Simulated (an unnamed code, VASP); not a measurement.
# Ga13P9O42 (amorphous 59Ga2O3-41P2O5 (mol %)) in two plane-wave programs

Wanted: the spread between two codes on one cell, functional and k mesh. The cell is taken from a series of runs on this material, whose earlier steps may have relaxed, scaled, displaced or heated it; both programs get it as it stands.

Program: the unnamed code. Level of theory: plane waves, with VASP 6.6.1 beside it; PBE. Results are calculated unless marked as measured.

## Step 1: The structure

The cell holds 64 atoms: 13 Ga, 9 P and 42 O. Its edges and angles: a = 9.037 Å, b = 9.037 Å, c = 9.037 Å, α = 90.0°, β = 90.0°, γ = 90.0°. As first built, before any earlier steps moved the atoms or strained the cell (in the runner's words): 64 atoms (13 Fe, 9 P, 42 O) placed at random at 3.33 g/cm^3, melted at 5000 K for 10 ps at fixed volume with the Morse and Coulomb pair potential with partial charges (Pedone, Malavasi, Menziani, Cormack and Segre, J. Phys. Chem. B 110, 11780 (2006)). Quenched from 5000 K to 300 K at 100 K/ps and fixed volume, held 10 ps at zero pressure, then minimised at fixed cell. Then Fe was replaced by Ga and the cell scaled by 1.005 (the potential has no terms for the new elements, so the cell is a start for a DFT relaxation).

## Step 2: unnamed code: single point, PBE

The unnamed code runs on its default PAW (the set named soft_2) files.

A single point takes one fixed geometry, so differences don't come from the geometry; what else differs is listed under the comparison.

input.yaml reads:

```yaml
crystal:
  lattice:
    - [9.03743, 0.0, 0.0]
    - [0.0, 9.03743, 0.0]
    - [0.0, 0.0, 9.03743]
  atoms:
    - { symbol: Ga, position: [0.15995, 0.73606, 0.69462] }
    - { symbol: Ga, position: [0.32722, 0.03062, 0.2408] }
    - { symbol: Ga, position: [0.06815, 0.171, 0.51446] }
    - { symbol: Ga, position: [0.56524, 0.66918, 0.59189] }
    - { symbol: Ga, position: [0.55656, 0.20977, 0.83225] }
    - { symbol: Ga, position: [0.04251, 0.46416, 0.95458] }
    - { symbol: Ga, position: [0.49008, 0.81688, 0.89451] }
    - { symbol: Ga, position: [0.91674, 0.97528, 0.2589] }
    - { symbol: Ga, position: [0.18416, 0.42897, 0.34113] }
    - { symbol: Ga, position: [0.24008, 0.0878, 0.85307] }
    - { symbol: Ga, position: [0.53602, 0.29208, 0.43311] }
    - { symbol: Ga, position: [0.42716, 0.988, 0.56978] }
    - { symbol: Ga, position: [0.67554, 0.51986, 0.96659] }
    - { symbol: P, position: [0.84665, 0.3484, 0.23389] }
    - { symbol: P, position: [0.60448, 0.77884, 0.23714] }
    - { symbol: P, position: [0.83998, 0.92053, 0.61716] }
    - { symbol: P, position: [0.17912, 0.77978, 0.01301] }
    - { symbol: P, position: [0.17952, 0.74862, 0.36811] }
    - { symbol: P, position: [0.3658, 0.33866, 0.10004] }
    - { symbol: P, position: [0.8774, 0.07874, 0.92378] }
    - { symbol: P, position: [0.29997, 0.41471, 0.67663] }
    - { symbol: P, position: [0.8182, 0.43519, 0.67178] }
    - { symbol: O, position: [0.20889, 0.39281, 0.06673] }
    - { symbol: O, position: [0.69852, 0.35562, 0.31273] }
    - { symbol: O, position: [0.84672, 0.41624, 0.07651] }
    - { symbol: O, position: [0.22891, 0.63807, 0.25163] }
    - { symbol: O, position: [0.49761, 0.39403, 0.01195] }
    - { symbol: O, position: [0.38482, 0.36756, 0.2671] }
    - { symbol: O, position: [0.53407, 0.7121, 0.3754] }
    - { symbol: O, position: [0.90427, 0.02435, 0.49956] }
    - { symbol: O, position: [0.88202, 0.18405, 0.22157] }
    - { symbol: O, position: [0.45065, 0.01382, 0.83911] }
    - { symbol: O, position: [0.69619, 0.37996, 0.77848] }
    - { symbol: O, position: [0.1624, 0.87381, 0.86769] }
    - { symbol: O, position: [0.32855, 0.70848, 0.97599] }
    - { symbol: O, position: [0.85014, 0.00983, 0.76664] }
    - { symbol: O, position: [0.65303, 0.6569, 0.13014] }
    - { symbol: O, position: [0.97859, 0.42201, 0.31011] }
    - { symbol: O, position: [0.62247, 0.67268, 0.82636] }
    - { symbol: O, position: [0.72689, 0.14794, 0.95282] }
    - { symbol: O, position: [0.19816, 0.90228, 0.12557] }
    - { symbol: O, position: [0.92362, 0.50187, 0.78512] }
    - { symbol: O, position: [0.43934, 0.47104, 0.60069] }
    - { symbol: O, position: [0.0161, 0.17726, 0.90287] }
    - { symbol: O, position: [0.38898, 0.78672, 0.67018] }
    - { symbol: O, position: [0.28079, 0.87673, 0.40646] }
    - { symbol: O, position: [0.16129, 0.1613, 0.32427] }
    - { symbol: O, position: [0.73298, 0.87503, 0.28388] }
    - { symbol: O, position: [0.20754, 0.06039, 0.63834] }
    - { symbol: O, position: [0.67832, 0.8765, 0.60078] }
    - { symbol: O, position: [0.50219, 0.87675, 0.14204] }
    - { symbol: O, position: [0.9104, 0.95812, 0.03431] }
    - { symbol: O, position: [0.90266, 0.30868, 0.59878] }
    - { symbol: O, position: [0.54904, 0.18225, 0.61982] }
    - { symbol: O, position: [0.32948, 0.291, 0.78932] }
    - { symbol: O, position: [0.74396, 0.54074, 0.56631] }
    - { symbol: O, position: [0.02933, 0.81152, 0.33301] }
    - { symbol: O, position: [0.17298, 0.64285, 0.49996] }
    - { symbol: O, position: [0.05587, 0.6679, 0.01083] }
    - { symbol: O, position: [0.20933, 0.34992, 0.54832] }
    - { symbol: O, position: [0.47022, 0.09657, 0.37452] }
    - { symbol: O, position: [0.95459, 0.79919, 0.6426] }
    - { symbol: O, position: [0.21445, 0.52845, 0.76521] }
    - { symbol: O, position: [0.3548, 0.17197, 0.07012] }
kpoints:
  mp_grid: { grid: [1, 1, 1] }
hamiltonian:
  xc: pbe
scf:
  occupations: { method: fermi_dirac, width: 0.05 }
output:
  forces: true
  eigenvalues: true
  populations: true
  stress: true
```

On the command line:

```
$ dft run input.yaml --threads 8 --pin off --max-ram 15872MiB --backend cpu --events-out ev --progress --plain --runs-dir out
```

Numbers of over 12 decimals in the logs are rounded to 6 here.

The log of the run:

```text
Engine: dft, aarch64-unknown-linux-gnu
Pseudopotentials: kind: paw
Pseudopotential: Ga, paw, valence charge 13, recommended cutoff 420 eV (normal), Ga.paw
Pseudopotential: P, paw, valence charge 5, recommended cutoff 420 eV (normal), P.paw
Pseudopotential: O, paw, valence charge 6, recommended cutoff 420 eV (normal), O.paw
Functional definition: PBE
  parameter kappa = 0.804
  parameter beta = 0.066725
  exchange = pbe_x(kappa = kappa, mu = beta*pi^2/3)
  correlation = pbe_c(beta = beta)
Crystal: 64 atoms, lattice volume = 738.133 Å³
Basis set: ecut = 420 eV, 14411 PW (Γ), exchange–correlation on 128×128×128 points (8 copies of the dense FFT grid, shifted against one another)
Bands: 297, of which v1, the nominal top of the filled ones, is band 233 counted from 1 (232 counted from 0)
Symmetry: 1 space group operations
Space group: P1 (ITA 1), of the structure as read, at distance tolerance 9.0e-5 Å
k-points: 1
Non-local potential: Ga, projectors of the file, l = 0: 2, l = 1: 2, l = 2: 3, l = 3: 1
Non-local potential: P, projectors of the file, l = 0: 2, l = 1: 2, l = 2: 2
Non-local potential: O, projectors of the file, l = 0: 2, l = 1: 2, l = 2: 1
PAW form: soft (Blöchl's): semilocal exchange-correlation on the pseudo side does not see the compensation charge
PAW one-centre angular grid: Ga, 590 points (default); XC on 64 Gauss nodes
PAW one-centre angular grid: P, 110 points (default); XC on 64 Gauss nodes
PAW one-centre angular grid: O, 110 points (default); XC on 64 Gauss nodes
Initial density: superposition of atomic densities (neutral atoms: chi_scale 0, normalization atom), corrected by the library's trained network
Initial wavefunctions: pseudopotential atomic-orbital guess
Functional: x = pbe(κ = 0.804, μ = 0.219515), c = pbe(β = 0.066725)
SCF iter   1: F=—  HF=-79823.882870 eV  |F-HF|=—  |Δ(HF+E_count)|=         —  Δρ=3.82e-3  dr2=1.36e-1  ethr=1.77e-3  ⟨swp⟩=6.0  Hψ=1306  notcnv=0  defer=44
preconditioner: auto → Resta (q_TF=auto, 2.527 Å⁻¹)  ε∞=4.0  [insulator: Δε(μ)=1.524 eV  Ē_g=17.165 eV  σ=0.050 eV  W_gap=1.00  n_scr=202 (ndim 8)  ℏωp=29.5 eV  f_vac=0.093  D(μ)=0.00/eV (n_scr^D=0)  ε∞_Penn≈4.0]
SCF iter   2: F=—  HF=-79823.866036 eV  |F-HF|=—  |Δ(HF+E_count)|=   1.68e-2  Δρ=2.10e-3  dr2=3.13e-2  ethr=2.92e-5  ⟨swp⟩=3.0  Hψ=660  notcnv=0  defer=57
SCF iter   3: F=—  HF=-79823.863334 eV  |F-HF|=—  |Δ(HF+E_count)|=   2.70e-3  Δρ=9.37e-4  dr2=9.84e-3  ethr=6.72e-6  ⟨swp⟩=2.0  Hψ=438  notcnv=0  defer=57
SCF iter   4: F=—  HF=-79823.862004 eV  |F-HF|=—  |Δ(HF+E_count)|=   1.33e-3  Δρ=3.98e-4  dr2=1.25e-3  ethr=2.11e-6  ⟨swp⟩=2.0  Hψ=434  notcnv=0  defer=57
SCF iter   5: F=—  HF=-79823.861858 eV  |F-HF|=—  |Δ(HF+E_count)|=   1.45e-4  Δρ=1.88e-4  dr2=2.80e-4  ethr=2.67e-7  ⟨swp⟩=2.0  Hψ=438  notcnv=0  defer=57
SCF iter   6: F=—  HF=-79823.861843 eV  |F-HF|=—  |Δ(HF+E_count)|=   1.48e-5  Δρ=9.26e-5  dr2=6.29e-5  ethr=6.00e-8  ⟨swp⟩=2.0  Hψ=439  notcnv=0  defer=57
SCF iter   7: F=—  HF=-79823.862866 eV  |F-HF|=—  |Δ(HF+E_count)|=   1.02e-3  Δρ=2.95e-5  dr2=7.62e-6  ethr=1.35e-8  ⟨swp⟩=2.0  Hψ=522  notcnv=0  defer=57
SCF iter   8: F=—  HF=-79823.862869 eV  |F-HF|=—  |Δ(HF+E_count)|=   2.56e-6  Δρ=1.57e-5  dr2=1.97e-6  ethr=1.64e-9  ⟨swp⟩=2.0  Hψ=444  notcnv=0  defer=57
SCF iter   9: F=—  HF=-79823.862870 eV  |F-HF|=—  |Δ(HF+E_count)|=   8.95e-7  Δρ=8.66e-6  dr2=5.29e-7  ethr=4.22e-10  ⟨swp⟩=2.0  Hψ=471  notcnv=0  defer=57
SCF iter  10: F=-79823.862870 eV  HF=-79823.862870 eV  |F-HF|=3.31e-8  |Δ(HF+E_count)|=  8.15e-10  Δρ=2.99e-6  dr2=7.32e-8  ethr=2.15e-11  ⟨swp⟩=15.0  Hψ=1716  notcnv=0
SCF 1 converged in 10 iterations: F = -79823.862870 eV  dr2 = 7.32e-8
  greatest PAW one-centre occupation: 0.998 electrons in one spin orbital (limit 2), on the Ga atom at site 1 (counted from 0), in its partial waves of l = 2
SCF converged after 10 iterations
Free energy (F): -79823.862870 eV
Harris-Foulkes:  -79823.862870 eV  (|F-HF|=3.31e-8)
Internal energy: -79823.862866 eV  (E = F + TS)
E sigma→0 (E₀):  -79823.862868 eV
Entropy (-TS):   -0.000003 eV (-0.000 meV/atom)
Fermi energy:    6.755214 eV
--- Per-component energies (eV) ---
  E_band       = -1617.286449
  E_kinetic    = 9628.041922
  E_local      = -46128.162854  (includes V_loc(G=0)·N_el)
  E_nonlocal   = 7934.846546
  E_hartree    = 19682.628295
  E_xc         = -4526.232444
  E_vxc        = -5230.039458  (∫ρ·V_xc dr)
  E_paw        = -37783.181482  (= ΣΔE_a)
  E_vpaw       = -7187.338633  (= ΣTr[D̂ρ^β])
  E_aug_tail   = 0.103501  (compensation charges beyond the density's cutoff)
  E_ewald      = -28631.906350
  E_smearing   = -0.000003  (= −TS)
  E_closure    = 0.000000  (closes the sum)
  Σ components = -79823.862870   (vs F -79823.862870, Δ=0.00e0)
--- Forces (eV/Å), atoms counted from 1 ---
  atom   1  Ga     0.18839305     0.43589087    -0.91171276
  atom   2  Ga    -0.38730434    -0.38966498     0.71153646
  atom   3  Ga     0.74710777    -0.70178916     0.36373341
  atom   4  Ga     0.45198976     0.25922396     0.09279480
  atom   5  Ga     1.03089836    -0.55262270    -1.30732214
  atom   6  Ga    -0.05975283     0.19796308    -0.27444911
  atom   7  Ga    -0.64078720    -0.67030990     0.72420437
  atom   8  Ga    -0.86319787    -0.34743288    -0.59938062
  atom   9  Ga    -0.27832293     0.30011051    -0.47357187
  atom  10  Ga    -0.76654322    -0.36161948    -1.55839137
  atom  11  Ga     0.38450110    -1.77322509     0.23478276
  atom  12  Ga    -0.81273374     1.08164833    -0.08879547
  atom  13  Ga    -0.58443574     1.22183443     0.17427741
  atom  14  P      0.93670323    -2.68715507     1.83359789
  atom  15  P      0.82620707     0.04732205    -0.62984062
  atom  16  P      1.70077508    -1.13064402     1.54955396
  atom  17  P      2.69776840     0.29747373    -0.11533942
  atom  18  P     -0.42224353     0.47266974    -0.36571466
  atom  19  P     -0.76695901    -0.18432050    -0.37338089
  atom  20  P      0.00414425    -0.53884046     0.09689062
  atom  21  P      0.00681871    -0.35543464     0.08423181
  atom  22  P      1.07110692    -1.97002530    -0.47096635
  atom  23  O     -1.25097070     1.16864701    -0.32968602
  atom  24  O     -1.38114065     0.92171398     0.49141726
[...]
atom  57  O     -2.13232534     0.83728248    -0.59607163
  atom  58  O     -0.58744920    -0.46390884     2.46191181
  atom  59  O     -1.38129000    -1.12082995     0.14842437
  atom  60  O     -1.13717747    -0.20884424    -1.81083423
  atom  61  O      0.08694541    -0.15976077     0.68550240
  atom  62  O      0.22766060    -1.18994488     0.12314325
  atom  63  O     -1.11729679     1.71843615     0.89520510
  atom  64  O     -0.04685228    -1.91533003    -0.30620378
  max |Σ_I F_I| component: 4.19e-5 eV/Å
--- Stress (GPa, compression-positive) ---
       -2.953994       0.633508       1.034365
        0.633505      -0.542283       1.296747
        1.034367       1.296754       0.940758
  P = ⅓ Tr σ = -0.8518 GPa (-8.518 kbar)
--- Band table (eV) ---
  k-point 0: bands = [... 229 lower, 5.6040, 5.7030, 6.0049, 6.0547, 7.4400, 8.7827, 9.1807, 9.2193, ... 60 higher]
--- Löwdin populations: 64 sites ---
  site symbol       q [e]
     0     Ga     11.9329
     1     Ga     11.9721
     2     Ga     11.9697
     3     Ga     11.9591
     4     Ga     11.9475
     5     Ga     11.8913
     6     Ga     11.9451
     7     Ga     11.9007
     8     Ga     11.9308
     9     Ga     11.9776
    10     Ga     11.9179
    11     Ga     11.9769
    12     Ga     11.9120
    13      P      2.7632
    14      P      2.7806
    15      P      2.7654
    16      P      2.7892
    17      P      2.7807
    18      P      2.7608
    19      P      2.7877
    20      P      2.7703
    21      P      2.7851
    22      O      6.6987
    23      O      6.7084
[...]
56      O      6.7253
    57      O      6.7118
    58      O      6.6946
    59      O      6.6871
    60      O      6.6291
    61      O      6.7358
    62      O      6.6899
    63      O      6.6942
  spilling = 0.009133 (of n_electrons = 466.000000)
```

Elapsed: 4.5 s, on 8 threads of Arm Neoverse V2, shared host; peak memory 1 GiB.

The run ends at a pressure of -0.85 GPa, with forces up to 3.4 eV/Å.

(Continued in part 2 of 2.)

[Lines on the potential files, build, host, timing and source positions are cut from VASP's logs without a mark.]

[Logs are printed without paths, hosts, clocks, repeated set-up lines and the standing remarks that a program may print on its own settings, such as how far it seeks lower states.]

[Hosts, paths, dates, database ids (printed as entryN), source tags and the programs' standing remarks are cut or masked in the printed files.]

[VASP runs that did not converge can be left out without a line of their own.]
